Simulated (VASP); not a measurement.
CeNiAsO:

```
Ce As Ni O
1.0
     4.01454    0.00000    0.00000
     0.00000    4.01454    0.00000
     0.00000    0.00000    7.90723
Ce As Ni O
2 2 2 2
Direct
  0.50000 0.00000 0.15474
  0.00000 0.50000 0.84526
  0.50000 0.00000 0.64863
  0.00000 0.50000 0.35137
  0.50000 0.50000 0.50000
  0.00000 0.00000 0.50000
  0.50000 0.50000 0.00000
  0.00000 0.00000 0.00000
```

The cell is a database's computed one.

```yaml
Program: VASP 6.6.1
Task: relaxation of cell and atoms
Functional: PBEsol
Potentials_or_basis: VASP PAW PBE potentials, release 64 (Ce, As, Ni, O)
Cutoff: 600 eV
k_mesh: 5 × 5 × 3
Occupations: fermi-dirac, width 0.05 eV
Spin: collinear spin, ferromagnetic start
Starting_moments: "[1.0, 1.0, 0.0, 0.0, 1.0, 1.0, 0.0, 0.0] μB"
```

At the start: pressure -4.7 GPa; volume 15.93 Å³/atom.

Question: Where does the relaxation end?

Answer: Over 12 steps the energy falls by 12.1 meV/atom and the volume is 15.26 Å³/atom (-4.2 %); space group P4/nmm (No. 129, to 0.05 Å); moment 0.00 μB per cell.

The path:
```csv
step,energy change (eV),largest force (eV/Å),pressure (GPa),volume (Å³)
1,0.0000,0.3042,-4.68,127.44
2,0.0036,0.8036,5.74,119.05
3,-0.0684,0.5130,0.13,123.19
4,-0.0882,0.2883,0.07,122.62
5,-0.0966,0.0345,0.08,121.97
6,-0.0966,0.0383,0.06,121.94
7,-0.0969,0.0115,0.02,122.05
8,-0.0971,0.0103,-0.08,122.14
9,-0.0971,0.0257,0.16,122.00
10,-0.0971,0.0184,0.04,122.06
11,-0.0971,0.0184,0.09,122.04
12,-0.0972,0.0028,0.04,122.08
```

Final structure:
```xyz
8
Lattice="3.9484 0.0000 0.0000 0.0000 3.9484 0.0000 0.0000 0.0000 7.8309" Properties=species:S:1:pos:R:3 pbc="T T T"
Ce    1.9742    0.0000    1.2138
Ce    0.0000    1.9742    6.6171
As    1.9742    0.0000    5.1390
As    0.0000    1.9742    2.6920
Ni    1.9742    1.9742    3.9155
Ni    0.0000    0.0000    3.9155
O     1.9742    1.9742    7.8309
O     0.0000    0.0000    7.8309
```

Caveat: the magnetic or orbital state may not be the lowest; the PAW data sets were made with another functional, which shifts forces and pressure a little; without U or exact exchange the f levels are misplaced, which can close gaps and shift moments and volumes.

Run time: the PBEsol cell relaxation behind this (8 atoms in its input) took 14 min of wall time on one MPI rank of Intel Xeon 6975P-C (Granite Rapids). The command was `mpirun -np 1 vasp_std > vasp.out`. The host was shared, so the time is rough.
